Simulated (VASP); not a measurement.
# Te2Pt (Moncheite) with PBE + D3(BJ): from relaxation to properties, part 2 of 4

Aim: relax Te2Pt (Moncheite) with PBE + D3(BJ), compute its properties on that cell and hold them against experiment. The start is a cell from a database of measured crystal structures.

VASP 6.6.1, plane waves and PAW; the level of theory is named at each step.

Still holding for the runs below: The k-mesh is coarse for a metal.

So far. Step 2 (Full relaxation (PBE + D3(BJ))): It ends with a largest force of 0.001 eV/Å and a pressure of 0.04 GPa. The volume lies +0.3 % from that of the database's start. The relaxed cell has a = 4.046, c = 5.124 Å (conventional setting).

The database entry behind the starting cell differs from later determinations by our own check (about 0.4 % short, ideal inner coordinate), so it need not match the best structure at ambient conditions.

### 3. Single point with fields (PBE + D3(BJ))

Level of this step: PBE with D3(BJ); plane waves and PAW (Te, Pt) (VASP).

The relaxed cell gets a fresh self-consistent run, on a basis set for its own volume, to fix the density and to check the remaining stress.

File INCAR:

```
SYSTEM = Te2Pt
PREC = Accurate
ENCUT = 400
EDIFF = 1E-06
NELM = 100
ISMEAR = 0
SIGMA = 0.05
LREAL = .FALSE.
ALGO = Normal
GGA = PE
IVDW = 12
NBANDS = 17
LORBIT = 11
LWAVE = .FALSE.
LCHARG = .TRUE.
ISIF = 2
LELF = .TRUE.
LVHAR = .TRUE.
```

File POSCAR:

```
Te2Pt
1.0
    4.0457316313      0.0000000000      0.0000000000
   -2.0228658157      3.5037063697      0.0000000000
    0.0000000000      0.0000000000      5.1244101219
Te Pt
2 1
Direct
    0.3333333333      0.6666666667      0.2653140221
    0.6666666667      0.3333333333      0.7346859779
    0.0000000000      0.0000000000      0.0000000000
```

File KPOINTS:

```
Automatic mesh
0
Gamma
6 6 4
0 0 0
```

PAW data sets: Te and Pt (PBE family, release 64).

Run with:

```
> mpirun -np 2 vasp_std
```

The program printed:

```text
[banner, memory and clock lines left out]
running    2 mpi-ranks, on    1 nodes
 distrk:  each k-point on    2 cores,    1 groups
 distr:  one band on    1 cores,    2 groups

 POSCAR found type information on POSCAR TePt
 POSCAR found :  2 types and       3 ions
 LDA part: xc-table for (Slater+PW92), standard interpolation
|                                                                             |
|           W    W    AA    RRRRR   N    N  II  N    N   GGGG   !!!           |
|           W    W   A  A   R    R  NN   N  II  NN   N  G    G  !!!           |
|           W    W  A    A  R    R  N N  N  II  N N  N  G       !!!           |
|           W WW W  AAAAAA  RRRRR   N  N N  II  N  N N  G  GGG   !            |
|           WW  WW  A    A  R   R   N   NN  II  N   NN  G    G                |
|           W    W  A    A  R    R  N    N  II  N    N   GGGG   !!!           |
|                                                                             |
|     The number of bands has been changed from the values supplied in        |
|     The orbitals not found in the WAVECAR file will be initialized with     |
|     random numbers, which is usually adequate. For correlated               |
|     calculations, however, you should redo the groundstate calculation.     |
|     I found NBANDS = 17. Now, NBANDS = 18.                                  |
|                                                                             |

 POSCAR, INCAR and KPOINTS ok, starting setup
 FFT: planning ... GRIDC
 FFT: planning ... GRID_SOFT
 FFT: planning ... GRID
 WAVECAR not read
 entering main loop
       N       E                     dE             d eps       ncg     rms          rms(c)
DAV:   1     0.883661200304E+02    0.88366E+02   -0.79226E+03   872   0.831E+02
DAV:   2    -0.100254612456E+02   -0.98392E+02   -0.95228E+02  1062   0.175E+02
DAV:   3    -0.138403851657E+02   -0.38149E+01   -0.37592E+01  1040   0.343E+01
DAV:   4    -0.138876109281E+02   -0.47226E-01   -0.47182E-01  1080   0.430E+00
DAV:   5    -0.138884746105E+02   -0.86368E-03   -0.86367E-03  1042   0.526E-01    0.133E+01
DAV:   6    -0.136337566567E+02    0.25472E+00   -0.19977E+00   930   0.115E+01    0.849E+00
DAV:   7    -0.135406606556E+02    0.93096E-01   -0.49247E-01   898   0.648E+00    0.379E+00
DAV:   8    -0.135133761800E+02    0.27284E-01   -0.71648E-02   940   0.218E+00    0.842E-01
DAV:   9    -0.135123116447E+02    0.10645E-02   -0.73197E-03   958   0.658E-01    0.356E-01
DAV:  10    -0.135123676950E+02   -0.56050E-04   -0.97414E-04  1018   0.184E-01    0.801E-02
DAV:  11    -0.135123653027E+02    0.23924E-05   -0.11360E-04   968   0.647E-02    0.658E-02
DAV:  12    -0.135123691464E+02   -0.38437E-05   -0.61602E-06  1018   0.153E-02    0.393E-02
DAV:  13    -0.135123692237E+02   -0.77387E-07   -0.56209E-06   904   0.173E-02
   1 F= -.15205075E+02 E0= -.15204644E+02  d E =-.862736E-03
```

Elapsed: 5 s, on 2 MPI ranks of AMD EPYC 9R45, shared host; peak memory 0.26 GiB.

Parts of OUTCAR (step 3):

```text
  LATTYP: Found a hexagonal cell.
 ALAT       =     4.0457316313
 C/A-ratio  =     1.2666213652

The static configuration has the point symmetry D_3d.

 Found     24 irreducible k-points:

   k-points           NKPTS =     24   k-points in BZ     NKDIM =     24   number of bands    NBANDS=     18

   ENCUT  =  400.0 eV  29.40 Ry    5.42 a.u.   6.60  6.60  8.36*2*pi/ulx,y,z

   NELECT =      22.0000    total number of electrons

 E-fermi :   8.8348

 k-point     1 :       0.0000    0.0000    0.0000
  band No.  band energies     occupation
    ...
      6       5.1053      2.00000
      7       5.1053      2.00000
      8       6.1588      2.00000
      9       8.3428      2.00000
     10       8.3428      2.00000
     11       9.6447      0.00000
     12       9.6447      0.00000
     13      10.4203      0.00000
     14      11.4348      0.00000
     15      13.0347      0.00000
    ...

 k-point     2 :       0.1667   -0.0000    0.0000
  band No.  band energies     occupation
    ...
      7       4.9827      2.00000
      8       5.7603      2.00000
      9       6.9666      2.00000
     10       7.5178      2.00000
     11       8.4731      2.00000
     12      10.3464      0.00000
     13      10.7502      0.00000
     14      12.7184      0.00000
     15      13.5914      0.00000
     16      15.1975      0.00000
    ...

 Edisp (eV)   -1.69271

  Total       0.02023     0.02023     0.03252    -0.00000     0.00000    -0.00000
  in kB       0.44621     0.44621     0.71736    -0.00000     0.00000    -0.00000
  external pressure =        0.54 kB  Pullay stress =        0.00 kB

  energy-cutoff  :      400.00
  volume of cell :       72.64
      direct lattice vectors                 reciprocal lattice vectors
     4.045731631  0.000000000  0.000000000     0.247174082  0.142706022  0.000000000
    -2.022865816  3.503706370  0.000000000     0.000000000  0.285412045  0.000000000
     0.000000000  0.000000000  5.124410122     0.000000000  0.000000000  0.195144412

 POSITION                                       TOTAL-FORCE (eV/Angst)
 -----------------------------------------------------------------------------------
     -0.00000      2.33580      1.35958        -0.000000      0.000000     -0.001006
      2.02287      1.16790      3.76483         0.000000     -0.000000      0.001006
      0.00000      0.00000      0.00000         0.000000      0.000000      0.000000
 -----------------------------------------------------------------------------------
    total drift:                                0.000000     -0.000000     -0.000000

  FREE ENERGIE OF THE ION-ELECTRON SYSTEM (eV)
  ---------------------------------------------------
  free  energy   TOTEN  =       -15.2050748972 eV

  energy  without entropy=      -15.2042121608  energy(sigma->0) =      -15.20464353

 total charge
# of ion       s       p       d       tot
------------------------------------------
    1        1.397   1.860   0.073   3.331
    2        1.397   1.860   0.073   3.331
    3        0.671   0.628   8.092   9.391
--------------------------------------------------
tot          3.466   4.347   8.239  16.052

[... 2 parts as in an earlier step ...]

[... 7 further parts left out ...]
```

This step gave:

```
SCF cycles          : 13
bands               : 18
free energy (TOTEN) : -15.21 eV
pressure            : 0.05366 GPa
```

Valence electrons inside each PAW sphere by angular momentum. Sphere charges, by row:

```
atom  s (e)  p (e)  d (e)  tot (e)
 Te1  1.397   1.86  0.073    3.331
 Te2  1.397   1.86  0.073    3.331
 Pt3  0.671  0.628  8.092    9.391
```

Valence density in the ac plane at fractional y = 0.000, with atoms of Pt within 0.2 Å of it. It is the smooth field of the valence electrons, not physical close to the nuclei.

Ten even steps from '0' (0.0 e/Å³) to '9' (3.5 e/Å³), each cell a mean:
```
87420000001257
65310000001235
32110000000112
11000000000001
00000000000000
00000000000000
00000000000000
00000000000000
00000000000000
00000000000000
00000000000000
00000000000000
00000000000000
21100000000012
54210000000134
86420000001257
98521000001368
```
Columns run along a (4.0 Å), rows up along c (5.1 Å). Atoms in or near the plane, at fractional coordinates: Pt at (0.00, 0.00).

Electrostatic potential energy in the ac plane at fractional y = 0.000, with atoms of Pt within 0.2 Å of it. With pseudopotentials it is smooth inside the atoms' cores, unlike the true potential.

Values in eV, 17 rows by 14 columns, each cell a mean:
```
-64 -62 -44 -20  -2   0   1   1   1   0  -6 -26 -53 -63
-55 -49 -30 -11  -1   0  -1  -1   0   0  -3 -15 -39 -52
-26 -21  -9  -2  -1  -2  -3  -4  -3  -1  -1  -3 -14 -23
 -5  -3  -1   0  -1  -3  -5  -5  -4  -2   0   0  -2  -4
  2   2   2   1  -1  -3  -5  -5  -4  -2   0   1   2   2
  3   3   3   2   0  -2  -4  -4  -3  -1   1   2   3   3
  4   3   3   2   1   0  -1  -2  -1   0   2   3   3   4
  4   4   3   3   2   1   0   0   1   1   2   3   3   4
  4   4   3   3   2   1   1   0   1   1   2   3   3   4
  4   4   3   3   1   0  -1  -1   0   1   2   3   3   4
  3   3   3   2   1  -1  -3  -3  -2  -1   1   2   3   3
  2   2   2   2   0  -3  -5  -5  -4  -2   1   2   2   2
 -1   0   1   1  -1  -3  -5  -5  -4  -2   0   1   0   0
-19 -14  -5  -1  -1  -2  -4  -4  -3  -2  -1  -2  -9 -16
-45 -39 -21  -7  -1  -1  -2  -2  -1  -1  -2 -10 -29 -41
-63 -60 -41 -18  -2   0   1   1   1   0  -6 -24 -50 -61
-64 -64 -48 -23  -2   0   1   1   1   0  -8 -30 -57 -64
```
Columns run along a (4.0 Å; values clipped at the 3rd and 97th percentile), rows up along c (5.1 Å). Atoms in or near the plane, at fractional coordinates: Pt at (0.00, 0.00).

ELF in the ac plane at fractional y = 0.000, with atoms of Pt within 0.2 Å of it. It is the smooth field of the valence electrons, not physical close to the nuclei.

Ten even steps from '_' (0.00) to '@' (0.70), each cell a mean:
```
____::======------======..__
....--==++++++++++++====--..
++++====**##%%%%####++====++
++====++##%%@@@@@@%%**====++
------==##%%@@@@@@%%**==----
::::::--**%%@@@@@@##++--::::
____..::==++######++--....__
______..::--==++==--....____
______..::--======--..______
____....--++******==::..____
....::--++##%%@@%%##==::....
------==##%%@@@@@@%%**==----
======++##%%@@@@@@%%**======
++++==++**##%%%%%%##++====++
----====++**********++====--
____::======----========..__
..__::====--::::----====____
```
Columns run along a (4.0 Å), rows up along c (5.1 Å). Atoms in or near the plane, at fractional coordinates: Pt at (0.00, 0.00).

In this run the pressure is 0.05 GPa, small enough to go on.

### 4. Bands along the symmetry lines (PBE + D3(BJ))

The mesh alone shows little of the dispersion and can miss band extrema, so KPOINTS_OPT adds a path through the symmetry points after the self-consistent cycle.

File INCAR:

```
SYSTEM = Te2Pt
PREC = Accurate
ENCUT = 400
EDIFF = 1E-06
NELM = 100
ISMEAR = 0
SIGMA = 0.05
LREAL = .FALSE.
ALGO = Normal
GGA = PE
IVDW = 12
NBANDS = 24
LORBIT = 11
LWAVE = .FALSE.
LCHARG = .FALSE.
KPAR = 2
```

POSCAR is that of step 3.

KPOINTS is that of step 3.

File KPOINTS_OPT:

```
Line mode
16
Line-mode
Reciprocal
  0.00000000   0.00000000   0.00000000 GAMMA
  0.50000000   0.00000000   0.00000000 M

  0.50000000   0.00000000   0.00000000 M
  0.33333333   0.33333333   0.00000000 K

  0.33333333   0.33333333   0.00000000 K
  0.00000000   0.00000000   0.00000000 GAMMA

  0.00000000   0.00000000   0.00000000 GAMMA
  0.00000000   0.00000000   0.50000000 A

  0.00000000   0.00000000   0.50000000 A
  0.50000000   0.00000000   0.50000000 L

  0.50000000   0.00000000   0.50000000 L
  0.33333333   0.33333333   0.50000000 H

  0.33333333   0.33333333   0.50000000 H
  0.00000000   0.00000000   0.50000000 A

  0.50000000   0.00000000   0.50000000 L
  0.50000000   0.00000000   0.00000000 M

  0.33333333   0.33333333   0.00000000 K
  0.33333333   0.33333333   0.50000000 H
```

Run with:

```
> mpirun -np 2 vasp_std
```

The program printed:

```text
[... set-up lines as in an earlier step ...]
 entering main loop
       N       E                     dE             d eps       ncg     rms          rms(c)
DAV:   1     0.805623923812E+02    0.80562E+02   -0.76885E+03  1184   0.625E+02
DAV:   2    -0.104513272359E+02   -0.91014E+02   -0.86847E+02  1408   0.145E+02
DAV:   3    -0.138460785442E+02   -0.33948E+01   -0.33729E+01  1464   0.264E+01
DAV:   4    -0.138875548002E+02   -0.41476E-01   -0.41471E-01  1384   0.335E+00
DAV:   5    -0.138884758106E+02   -0.92101E-03   -0.92097E-03  1472   0.471E-01    0.132E+01
DAV:   6    -0.136363526818E+02    0.25212E+00   -0.15634E+00  1304   0.866E+00    0.840E+00
DAV:   7    -0.135427179970E+02    0.93635E-01   -0.37188E-01  1240   0.483E+00    0.393E+00
DAV:   8    -0.135127612411E+02    0.29957E-01   -0.66700E-02  1416   0.177E+00    0.723E-01
DAV:   9    -0.135123168638E+02    0.44438E-03   -0.45215E-03  1408   0.399E-01    0.317E-01
DAV:  10    -0.135123584326E+02   -0.41569E-04   -0.51420E-04  1424   0.115E-01    0.652E-02
DAV:  11    -0.135123641221E+02   -0.56895E-05   -0.81653E-05  1408   0.376E-02    0.522E-02
DAV:  12    -0.135123668610E+02   -0.27389E-05   -0.33225E-06  1456   0.108E-02    0.269E-02
DAV:  13    -0.135123687699E+02   -0.19089E-05   -0.32294E-06  1344   0.101E-02    0.855E-03
DAV:  14    -0.135123687568E+02    0.13157E-07   -0.37210E-07   880   0.329E-03
   1 F= -.15205074E+02 E0= -.15204644E+02  d E =-.860742E-03
 Start KPOINTS_OPT (optional k-point list driver)
k-point batch [1-24\144]
       N       E                     dE             ncg
DAV:   1     0.411059582194E+04   -0.48469E+04     1168
DAV:   2     0.193582244398E+04   -0.21748E+04     1368
DAV:   3     0.185545584515E+04   -0.80367E+02     1504
DAV:   4     0.185442690141E+04   -0.10289E+01     1320
DAV:   5     0.185440142182E+04   -0.25480E-01     1496
DAV:   6     0.185440056263E+04   -0.85918E-03     1344
DAV:   7     0.185440053055E+04   -0.32083E-04     1496
DAV:   8     0.185440052944E+04   -0.11090E-05     1048
DAV:   9     0.185440052932E+04   -0.11717E-06     1016
[...]
k-point batch [121-144\144]
       N       E                     dE             ncg
DAV:   1     0.403403915254E+04   -0.11254E+05     1168
DAV:   2     0.182077632454E+04   -0.22133E+04     1424
DAV:   3     0.174160168663E+04   -0.79175E+02     1472
DAV:   4     0.174053439349E+04   -0.10673E+01     1456
DAV:   5     0.174050633008E+04   -0.28063E-01     1496
DAV:   6     0.174050538761E+04   -0.94247E-03     1464
DAV:   7     0.174050535234E+04   -0.35269E-04     1480
DAV:   8     0.174050535112E+04   -0.12265E-05     1160
DAV:   9     0.174050535100E+04   -0.11869E-06     1128
```

The job ended after 25 s (2 MPI ranks; peak memory 0.36 GiB; 48 s of CPU time).

OUTCAR, selected parts (step 4):

```text
The static configuration has the point symmetry D_3d.

 Found     24 irreducible k-points:

   k-points           NKPTS =     24   k-points in BZ     NKDIM =     24   number of bands    NBANDS=     24

   NELECT =      22.0000    total number of electrons

 E-fermi :   8.8349

 k-point     1 :       0.0000    0.0000    0.0000
  band No.  band energies     occupation
    ...
      6       5.1060      2.00000
      7       5.1060      2.00000
      8       6.1594      2.00000
      9       8.3428      2.00000
     10       8.3428      2.00000
     11       9.6450      0.00000
     12       9.6450      0.00000
     13      10.4203      0.00000
     14      11.4348      0.00000
     15      13.0349      0.00000
    ...

 k-point     2 :       0.1667   -0.0000    0.0000
  band No.  band energies     occupation
    ...
      7       4.9833      2.00000
      8       5.7608      2.00000
      9       6.9670      2.00000
     10       7.5179      2.00000
     11       8.4732      2.00000
     12      10.3465      0.00000
     13      10.7502      0.00000
     14      12.7184      0.00000
     15      13.5915      0.00000
     16      15.1975      0.00000
    ...

 Edisp (eV)   -1.69271

  Total       0.00830     0.00830     0.01951    -0.00000     0.00000     0.00000
  in kB       0.18312     0.18312     0.43026    -0.00000     0.00000     0.00000
  external pressure =        0.27 kB  Pullay stress =        0.00 kB

 POSITION                                       TOTAL-FORCE (eV/Angst)
 -----------------------------------------------------------------------------------
     -0.00000      2.33580      1.35958         0.000000     -0.000000     -0.001270
      2.02287      1.16790      3.76483        -0.000000      0.000000      0.001270
      0.00000      0.00000      0.00000         0.000000      0.000000      0.000000
 -----------------------------------------------------------------------------------
    total drift:                                0.000000     -0.000000     -0.000000

  FREE ENERGIE OF THE ION-ELECTRON SYSTEM (eV)
  ---------------------------------------------------
  free  energy   TOTEN  =       -15.2050744302 eV

  energy  without entropy=      -15.2042136882  energy(sigma->0) =      -15.20464406

[... 8 parts as in an earlier step ...]

[... 5 further parts left out ...]
```

Spin-orbit coupling is off here; with elements this heavy it splits and shifts levels by tenths of an eV or more.

Numbers from this step:

```yaml
scf_cycles: 14
bands: 24
pressure: 0.02655 GPa
```

Electronic bands along the path, in eV, zero at the Fermi level; # counts the bands kept:

```
          point     #6     #7     #8     #9    #10    #11   #12   #13
              Γ  -2.68  -0.49  -0.49   0.81   0.81   1.59  2.60  4.20
0.47 of the way  -3.34  -2.23  -1.80  -0.98   1.65   1.87  3.88  5.24
              M  -3.42  -3.37  -3.31  -2.89   0.07   2.62  3.93  5.40
0.53 of the way  -3.46  -2.83  -2.56  -1.57  -0.16   1.06  3.03  5.21
              K  -3.61  -1.92  -1.80  -1.80  -0.20  -0.20  2.53  6.47
0.47 of the way  -3.45  -2.78  -2.44  -0.10   0.56   1.59  3.54  5.40
              Γ  -2.68  -0.49  -0.49   0.81   0.81   1.59  2.60  4.20
0.47 of the way  -2.61  -0.94  -0.94   0.31   1.45   1.45  3.08  5.06
              A  -2.30  -1.38  -1.31  -1.31   2.22   2.22  4.19  4.96
0.47 of the way  -3.19  -1.26  -1.25  -1.02   0.74   0.83  3.33  5.23
              L  -3.38  -3.22  -2.29  -0.70   0.25   1.35  4.38  4.43
0.47 of the way  -3.46  -3.41  -2.50  -2.08   1.63   2.18  4.75  5.07
              H  -3.99  -3.45  -2.70  -2.70   2.62   2.62  5.84  6.77
0.47 of the way  -3.28  -1.90  -1.86  -1.55   0.53   1.79  4.46  4.92
              A  -2.30  -1.38  -1.31  -1.31   2.22   2.22  4.19  4.96
      jump to L  -3.38  -3.22  -2.29  -0.70   0.25   1.35  4.38  4.43
0.47 of the way  -3.43  -3.28  -2.89  -1.65   1.23   1.38  3.26  4.26
              M  -3.42  -3.37  -3.31  -2.89   0.07   2.62  3.93  5.40
      jump to K  -3.61  -1.92  -1.80  -1.80  -0.20  -0.20  2.53  6.47
0.53 of the way  -3.67  -3.09  -2.43  -2.43   1.31   1.31  4.28  6.70
              H  -3.99  -3.45  -2.70  -2.70   2.62   2.62  5.84  6.77
```

Of the projections kept (Te, Pt), the largest for each band there; the rest of the weight can lie on other orbitals:

| point | #6 | #7 | #8 | #9 | #10 | #11 | #12 | #13 |
| --- | --- | --- | --- | --- | --- | --- | --- | --- |
| Γ | Pt 0.90 | Te 0.84 | Te 0.84 | Te 0.57 | Te 0.57 | Te 0.98 | Te 0.69 | Pt 0.54 |
| M | Pt 1.00 | Pt 0.99 | Te 0.77 | Pt 0.75 | Pt 0.64 | Te 0.65 | Pt 0.59 | Te 0.56 |
| K | Pt 0.99 | Te 0.74 | Pt 0.57 | Pt 0.57 | Pt 0.63 | Pt 0.63 | Pt 0.62 | Te 0.72 |
| Γ | Pt 0.90 | Te 0.84 | Te 0.84 | Te 0.57 | Te 0.57 | Te 0.98 | Te 0.69 | Pt 0.54 |
| A | Te 0.97 | Te 0.51 | Te 0.91 | Te 0.91 | Te 0.58 | Te 0.58 | Pt 0.53 | Pt 0.61 |
| L | Pt 0.98 | Pt 0.93 | Te 0.75 | Te 0.83 | Te 0.50 | Pt 0.55 | Te 0.94 | Te 0.60 |

There is no gap at this level.

[end of part 2 of 4]

[Lines on the potential files, build, host, timing and source positions are cut from VASP's logs without a mark.]

[Logs are printed without paths, hosts, clocks, repeated set-up lines and the standing remarks that a program may print on its own settings, such as how far it seeks lower states.]

[Hosts, paths, dates, database ids (printed as entryN), source tags and the programs' standing remarks are cut or masked in the printed files.]

[A measured line is paired with the nearest computed mode of its activity, which favours agreement.]

[In band tables of VASP the shares of atoms and orbitals are scaled to a sum of 1 inside the atoms' spheres.]
